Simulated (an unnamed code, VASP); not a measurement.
# Cross-check of In32O49 (start site: O_i (6-fold void)) between VASP and the unnamed code, part 2 of 2

One calculation is typed for both programs; each brings its own data sets. How far apart do they land? Of the first pair: The structure shown is the start of the unnamed-code relaxation below; VASP solves that cell, so the two are compared at the walk's first step.

VASP 6.6.1 and the unnamed code.

So far: The structure; the unnamed code: relaxation, r2SCAN.

**3. VASP: single point, r2SCAN, start cell, pair 1**

Level of this step: r2SCAN; plane waves and PAW (In_d, O) (VASP).

The same cell, functional, mesh and smearing now go to VASP, with its own data sets.

Lines of VASP's logs that name or quote its potential files are left out.

Contents of INCAR:

```
SYSTEM = In32O49
PREC = Accurate
ENCUT = 580
EDIFF = 1E-06
NELM = 120
ISMEAR = -1
SIGMA = 0.01
LREAL = Auto
ALGO = Normal
METAGGA = R2SCAN
LASPH = .TRUE.
NBANDS = 416
LORBIT = 11
LWAVE = .FALSE.
LCHARG = .FALSE.
ISIF = 2
ISYM = 0
GGA_COMPAT = .FALSE.
EFERMI = MIDGAP
LMIXTAU = .TRUE.
NCORE = 2
```

Contents of POSCAR:

```
In32O49
1.0
    5.5086956413      3.1804469446      9.7089924256
   -5.5086956413      3.1804469446      9.7089924256
    0.0000000000     -6.3608937895      9.7089924583
In O
32 49
Direct
    0.3213347408      0.3260126177      0.3169397250
    0.4301137879      0.4234782788      0.4287289445
    0.1804194044      0.1825905173      0.1743776635
    0.0760349902      0.0712276816      0.0712080927
    0.3227751994      0.3259607085      0.8176816511
    0.4289335561      0.4290885838      0.9322639380
    0.1817624496      0.1777193873      0.6806859308
    0.0766370971      0.0710844215      0.5679553176
    0.3237425529      0.8187918672      0.3180867615
    0.4272257684      0.9339504418      0.4256555460
    0.1789518845      0.6736644585      0.1792752844
    0.0669504308      0.5758522077      0.0707032223
    0.3211785202      0.8251736909      0.8165167600
    0.4235304584      0.9297844215      0.9288349044
    0.1807734876      0.6735623757      0.6818552596
    0.0669001997      0.5715797429      0.5759748086
    0.8169414190      0.3238805972      0.3202611084
    0.9289316034      0.4256469457      0.4262663860
    0.6761986646      0.1837790109      0.1756659375
    0.5739825673      0.0665887700      0.0746637451
    0.8251292622      0.3172821815      0.8238890884
    0.9247821042      0.4323693487      0.9261222380
    0.6800313389      0.1790648344      0.6814664641
    0.5744258689      0.0674316216      0.5694150562
    0.8204179977      0.8246616520      0.3167775807
    0.9248114725      0.9263014804      0.4329453731
    0.6756882937      0.6789210009      0.1762291635
    0.5767588281      0.5694825140      0.0684414469
    0.8242590434      0.8165958863      0.8244221994
    0.9283101578      0.9253546488      0.9337364790
    0.6796639491      0.6814827100      0.6794428387
    0.5762330939      0.5681366219      0.5689999371
    0.0242778088      0.3745378568      0.2221815222
    0.3707542708      0.2306644836      0.0216204585
    0.2258125090      0.0190797224      0.3797398336
    0.4752041314      0.1237726627      0.2709185174
    0.2678453882      0.4786214186      0.1276026769
    0.1220009122      0.2700337775      0.4800239765
    0.0273179930      0.3716623031      0.7288042871
    0.3724640115      0.2250432693      0.5287717916
    0.2315703745      0.0191425919      0.8746717792
    0.4792154811      0.1237957724      0.7687503456
    0.2722676502      0.4749582820      0.6226771841
    0.1239833815      0.2754542657      0.9721193985
    0.0241148212      0.8787292902      0.2268253241
    0.3761703267      0.7279022296      0.0180053609
    0.2269046334      0.5215259205      0.3799269015
    0.4751486672      0.6208103723      0.2752766571
    0.2735430119      0.9807336527      0.1200630620
    0.1202007214      0.7760291126      0.4797782416
    0.0185794497      0.8740213378      0.7295421997
    0.3786466408      0.7275379438      0.5235326186
    0.2219647140      0.5275610129      0.8756792665
    0.4743688247      0.6292740973      0.7695957394
    0.2715935927      0.9791941308      0.6283499027
    0.1267462625      0.7748083870      0.9712372089
    0.5279982643      0.3760190927      0.2236747363
    0.8800847907      0.2266086805      0.0214174098
    0.7245952372      0.0286711474      0.3722640009
    0.9755812405      0.1287651694      0.2749855953
    0.7766774008      0.4735796970      0.1278558319
    0.6199284195      0.2740619706      0.4805261817
    0.5203817824      0.3800973938      0.7268645567
    0.8747382431      0.2266666790      0.5277610396
    0.7244837754      0.0278088726      0.8761589233
    0.9753323364      0.1245267546      0.7784032637
    0.7771517732      0.4780884182      0.6200724241
    0.6217577714      0.2782308962      0.9743143673
    0.5276488647      0.8765712095      0.2229905878
    0.8770590117      0.7307581353      0.0199777165
    0.7231787804      0.5269466648      0.3775655957
    0.9771348425      0.6201581409      0.2774777645
    0.7751784815      0.9712552065      0.1263065716
    0.6267233557      0.7726154238      0.4802231961
    0.5195818447      0.8734162416      0.7275489358
    0.8725809306      0.7281783257      0.5276513014
    0.7249241382      0.5221893943      0.8727764694
    0.9788564900      0.6204386124      0.7769982310
    0.7763176051      0.9775058849      0.6261441696
    0.6230676912      0.7756580783      0.9726854912
    0.2691842182      0.2215544312      0.2642072472
```

Contents of KPOINTS:

```
Points of the shifted mesh
1
Reciprocal
 0.2500000000  0.2500000000  0.2500000000 1
```

Potentials, in the order of the species: In_d and O (PBE family, release 64).

Started as:

```sh
> mpirun -np 8 vasp_std
```

Numbers of over 12 decimals in the logs are rounded to 6 here.

Log:

```text
[banner, memory and clock lines left out]
running    8 mpi-ranks, on    1 nodes
[...]
|                                                                             |
|               ----> ADVICE to this user running VASP <----                  |
|                                                                             |
|     You enforced a specific xc type in the INCAR file but a different       |
|     [... a line on the potential file left out ...]
|     I HOPE YOU KNOW WHAT YOU ARE DOING!                                     |
|                                                                             |

 LDA part: xc-table for (None), standard interpolation
 POSCAR, INCAR and KPOINTS ok, starting setup
[...]
entering main loop
       N       E                     dE             d eps       ncg     rms          rms(c)
DAV:   1     0.138807354614E+05    0.13881E+05   -0.30950E+05   832   0.271E+03
DAV:   2     0.294789716783E+04   -0.10933E+05   -0.10557E+05   832   0.837E+02
DAV:   3    -0.712291972440E+03   -0.36602E+04   -0.34471E+04   832   0.383E+02
DAV:   4    -0.137834341586E+04   -0.66605E+03   -0.64868E+03  1136   0.159E+02
[...]
DAV:  26    -0.115502452540E+04   -0.21404E-05   -0.11345E-05   656   0.716E-03    0.194E-02
DAV:  27    -0.115502452684E+04   -0.14375E-05   -0.87079E-06   512   0.569E-03    0.224E-02
DAV:  28    -0.115502452670E+04    0.13839E-06   -0.41728E-06   472   0.393E-03
   1 F= -.11550245E+04 E0= -.11550128E+04  d E =-.233605E-01
```

Hardware: 8 MPI ranks of AMD EPYC 7R43 (Zen 3), shared host.

Parts of OUTCAR (step 3):

```text
  FREE ENERGIE OF THE ION-ELECTRON SYSTEM (eV)
  ---------------------------------------------------
  free  energy   TOTEN  =     -1155.0245266974 eV

  energy  without entropy=    -1155.0011661857  energy(sigma->0) =    -1155.01284644
```

The run ends at a pressure of 2.66 GPa, with forces up to 2.3 eV/Å.

**4. Differences**

Known differences besides the potentials themselves: VASP keeps PBE cores, the unnamed code makes them for the functional; the cutoff is 500 eV in the unnamed code and 580 eV in VASP (PREC = Accurate, projectors in real space). Total energies have different zeros and are not compared.

Forces on 9 of the 81 atoms, those with the largest forces and the largest differences (eV/Å; atoms numbered as in POSCAR):

```
atom         unnamed x, y, z            VASP x, y, z
 In1   -0.484, -1.012, 1.089   -0.484, -1.025, 1.183
 In3  -0.064, -0.579, -0.784  -0.065, -0.587, -0.849
In10   0.889, -1.425, -0.315   0.897, -1.436, -0.299
In20   -0.906, 1.122, -0.490   -0.935, 1.134, -0.508
 O34     1.254, 1.600, 0.044     1.279, 1.618, 0.056
 O35   1.291, -1.038, -1.580   1.288, -1.024, -1.597
 O36     1.561, 0.955, 1.189     1.579, 0.960, 1.212
 O71    0.468, 1.043, -0.847    0.474, 1.058, -0.862
 O81    -0.823, 0.151, 0.177    -0.807, 0.134, 0.138
```

The forces differ by 14 meV/Å r.m.s., which is 2.4 % of the r.m.s. force of 0.573 eV/Å (both taken over all components). VASP's last cycles still show a density residual of 2e-03, so its state may not be settled.

**5. The unnamed code: relaxation, r2SCAN**

This run makes the geometry at which the two programs are then compared.

The structure compared here is the end of the unnamed-code relaxation.

This is the run of step 2 again, met here at its other cell.

**6. VASP: single point, r2SCAN, relaxed atoms in a fixed cell, pair 2**

The same cell, functional, mesh and smearing now go to VASP, with its own data sets.

INCAR is that of step 3.

Contents of POSCAR:

```
In32O49
1.0
    5.5086956400      3.1804469400      9.7089924300
   -5.5086956400      3.1804469400      9.7089924300
    0.0000000000     -6.3608937900      9.7089924600
In O
32 49
Direct
    0.3104127962      0.3365861707      0.3246255697
    0.4269117899      0.4317527701      0.4294881112
    0.1796818395      0.1780215236      0.1797932503
    0.0721734273      0.0734628944      0.0706369692
    0.3186617790      0.3225969804      0.8200556166
    0.4252996511      0.4276604570      0.9313222719
    0.1750876089      0.1796033281      0.6794991768
    0.0676940865      0.0733222031      0.5720194145
    0.3176209066      0.8211655525      0.3203003347
    0.4225842762      0.9164122517      0.4366612759
    0.1737045193      0.6857914235      0.1752466094
    0.0690877294      0.5739737290      0.0709217751
    0.3197265917      0.8218751862      0.8210130398
    0.4278296532      0.9303432244      0.9252045915
    0.1754095387      0.6793478906      0.6795097226
    0.0677087677      0.5735505332      0.5717928884
    0.8219860135      0.3225451586      0.3193734616
    0.9260634624      0.4310598821      0.4275377756
    0.6838149864      0.1817570632      0.1754930586
    0.5717219143      0.0711896867      0.0634717643
    0.8190756631      0.3226731094      0.8211040802
    0.9267748810      0.4302572182      0.9277938129
    0.6765533126      0.1793945524      0.6750433656
    0.5673578283      0.0748723520      0.5674732676
    0.8158381749      0.8252597772      0.3218370094
    0.9271219426      0.9302483261      0.4285429351
    0.6761423395      0.6799211560      0.1785675952
    0.5686310072      0.5730146420      0.0710293622
    0.8193973029      0.8226278854      0.8204248193
    0.9261550709      0.9301347218      0.9280932258
    0.6762979374      0.6788636084      0.6781247367
    0.5718524365      0.5671368315      0.5735035305
    0.0241000478      0.3755224401      0.2261854744
    0.3733315186      0.2276130797      0.0154759048
    0.2204107991      0.0167369270      0.3802851967
    0.5074872704      0.0876952337      0.3326766959
    0.2687081639      0.4852104567      0.1225541764
    0.1206824652      0.2767028445      0.4787509481
    0.0204328572      0.3772188905      0.7262756441
    0.3668346648      0.2361882483      0.5267259663
    0.2249533298      0.0245126389      0.8741963775
    0.4747468527      0.1266725355      0.7698192407
    0.2701262875      0.4792673276      0.6251177326
    0.1223273305      0.2752131263      0.9767044229
    0.0198935201      0.8793846832      0.2246088719
    0.3732453621      0.7294662157      0.0218883112
    0.2235348373      0.5332056007      0.3719726286
    0.4752719633      0.6264815144      0.2719008276
    0.2738309913      0.9776562635      0.1229101718
    0.1220118965      0.7736392107      0.4771230421
    0.0209384777      0.8756792371      0.7267524344
    0.3751753836      0.7197579380      0.5236286049
    0.2241357679      0.5250215032      0.8751300481
    0.4741372143      0.6242645685      0.7746956509
    0.2684720275      0.9762256902      0.6263876505
    0.1216656518      0.7772184343      0.9751471169
    0.5198624857      0.3758410989      0.2264839269
    0.8767083387      0.2281455999      0.0203477451
    0.7318187095      0.0252186664      0.3738854844
    0.9773144122      0.1262010873      0.2724475056
    0.7709163552      0.4776020659      0.1244776094
    0.6242834865      0.2752123123      0.4733362654
    0.5225675659      0.3734817899      0.7273048742
    0.8729430689      0.2283880517      0.5222322310
    0.7267870777      0.0247449754      0.8705362670
    0.9736347368      0.1264319525      0.7735565353
    0.7719605077      0.4756031790      0.6256486711
    0.6232712240      0.2727556360      0.9790385745
    0.5207102379      0.8770876197      0.2273299793
    0.8720167587      0.7282886702      0.0234704701
    0.7252508328      0.5234466288      0.3739601649
    0.9725120342      0.6286143654      0.2730415996
    0.7682754332      0.9801644997      0.1237986917
    0.6246200010      0.7676326214      0.4785094986
    0.5210644220      0.8773363533      0.7230935140
    0.8720742190      0.7278160600      0.5230384484
    0.7237276945      0.5245276247      0.8752087105
    0.9738734463      0.6264374621      0.7733399337
    0.7704873770      0.9776657390      0.6248633761
    0.6227254279      0.7752913905      0.9762762329
    0.4144332473      0.1648534805      0.2403906295
```

KPOINTS is that of step 3.

Started as:

```sh
> mpirun -np 8 vasp_std
```

Log:

```text
[banner, memory and clock lines left out]
running    8 mpi-ranks, on    1 nodes
[...]
[... a notice as in an earlier step ...]

 LDA part: xc-table for (None), standard interpolation
 POSCAR, INCAR and KPOINTS ok, starting setup
[...]
entering main loop
       N       E                     dE             d eps       ncg     rms          rms(c)
DAV:   1     0.138631717041E+05    0.13863E+05   -0.30961E+05   832   0.271E+03
DAV:   2     0.293255709350E+04   -0.10931E+05   -0.10558E+05   832   0.836E+02
DAV:   3    -0.710695284646E+03   -0.36433E+04   -0.34314E+04   832   0.382E+02
DAV:   4    -0.138142325519E+04   -0.67073E+03   -0.65371E+03  1104   0.159E+02
[...]
DAV:  22    -0.115950035589E+04   -0.25393E-04   -0.22157E-05   872   0.130E-02    0.271E-03
DAV:  23    -0.115950035979E+04   -0.38956E-05   -0.23036E-06   592   0.420E-03    0.422E-03
DAV:  24    -0.115950035993E+04   -0.13958E-06   -0.47246E-07   520   0.255E-03
   1 F= -.11595004E+04 E0= -.11595004E+04  d E =0.000000E+00
```

Parts of OUTCAR (step 6):

```text
  FREE ENERGIE OF THE ION-ELECTRON SYSTEM (eV)
  ---------------------------------------------------
  free  energy   TOTEN  =     -1159.5003599302 eV

  energy  without entropy=    -1159.5003599302  energy(sigma->0) =    -1159.50035993
```

The run ends at a pressure of 1.85 GPa, with forces up to 0.26 eV/Å.

**7. Differences**

The two programs side by side:

```csv
quantity,unnamed code,VASP,difference
gap on the k mesh (eV),1.856,1.872,-0.016
```

Forces on 7 of the 81 atoms, those with the largest forces and the largest differences (eV/Å; atoms numbered as in POSCAR):

| atom | unnamed code x, y, z | VASP x, y, z |
| --- | --- | --- |
| In4 | 0.001, 0.001, -0.003 | 0.002, 0.001, -0.026 |
| In5 | -0.001, 0.001, 0.002 | -0.006, 0.011, -0.021 |
| In20 | -0.008, -0.004, 0.002 | 0.003, -0.005, -0.024 |
| In24 | 0.001, 0.002, -0.001 | 0.005, 0.004, -0.024 |
| In26 | 0.000, -0.001, 0.001 | 0.010, 0.002, 0.027 |
| O36 | -0.019, 0.003, -0.018 | 0.145, -0.097, 0.184 |
| O81 | 0.017, -0.004, 0.016 | -0.155, 0.089, -0.188 |

The forces differ by 27 meV/Å r.m.s., where the r.m.s. force is 0.003 eV/Å in the unnamed code and 0.025 eV/Å in VASP: the atoms lie near their places of rest in the unnamed code, so a percentage would say little (all taken over all components). A gap on the mesh is an upper bound, since the band edges may lie between its points.

**8. Outcome**

```yaml
r_m_s_force_difference_single_point_r2scan_start_cell_pair_1: 2.4 % of the r.m.s. force
r_m_s_force_difference_single_point_r2scan_relaxed_atoms_in_a_fixed_cell_pair_2: 27 meV/Å
```

**Reading.** The r.m.s. force difference is 27 meV/Å (single point, r2SCAN, relaxed atoms in a fixed cell, pair 2), beyond the 12 meV/Å picked in this series as the mark of a large difference. What causes the difference of the single point, r2SCAN, relaxed atoms in a fixed cell, pair 2 pair stays open here. Such differences can come from data sets, numerical settings and the points named under the comparisons, not from the functional's error against experiment.

[Lines on the potential files, build, host, timing and source positions are cut from VASP's logs without a mark.]

[Logs are printed without paths, hosts, clocks, repeated set-up lines and the standing remarks that a program may print on its own settings, such as how far it seeks lower states.]

[Hosts, paths, dates, database ids (printed as entryN), source tags and the programs' standing remarks are cut or masked in the printed files.]

[VASP runs that did not converge can be left out without a line of their own.]
